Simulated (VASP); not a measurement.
A run of VASP 6.6.1:

File INCAR:

```
ALGO = Normal ; EDIFF = 1E-7
ENCUT = 520 ; GGA = PE
ISIF = 2 ; ISMEAR = -1
ISPIN = 2 ; LASPH = True
LCHARG = False ; LMAXMIX = 4
LORBIT = 11 ; LREAL = False
LWAVE = False ; MAGMOM = 3 3 3 3 0 0
NBANDS = 40 ; NELM = 150
PREC = Accurate ; SIGMA = 0.05
```

Contents of KPOINTS:

```
k-points
0
Gamma
  8 8 8
```

POSCAR

```
Cr2B
1.0
   -2.5925000000      2.5925000000      2.1580000000
    2.5925000000     -2.5925000000      2.1580000000
    2.5925000000      2.5925000000     -2.1580000000
Cr B
4 2
Direct
    0.8330000000      0.6670000000      0.5000000000
    0.3330000000      0.8330000000      0.1660000000
    0.1670000000      0.3330000000      0.5000000000
    0.6670000000      0.1670000000      0.8340000000
    0.7500000000      0.7500000000      0.0000000000
    0.2500000000      0.2500000000      0.0000000000
```

Potentials or basis: VASP PAW PBE potentials, release 64 (Cr_pv, B).

Launch:

```sh
$ cat potpaw_PBE.64/Cr_pv/POTCAR potpaw_PBE.64/B/POTCAR > POTCAR
$ mpirun -np 1 vasp_std > vasp.out
```

Hardware: 1 thread of Intel(R) Xeon(R) Platinum 8488C (Sapphire Rapids), on a shared host.

Question: How long does it take, and how much memory?

Answer: Wall time 4.1 min on 1 thread of Intel(R) Xeon(R) Platinum 8488C (Sapphire Rapids), with other jobs on the host, peak memory 0.32 GiB. Counts: scf iterations 17, k points 59.
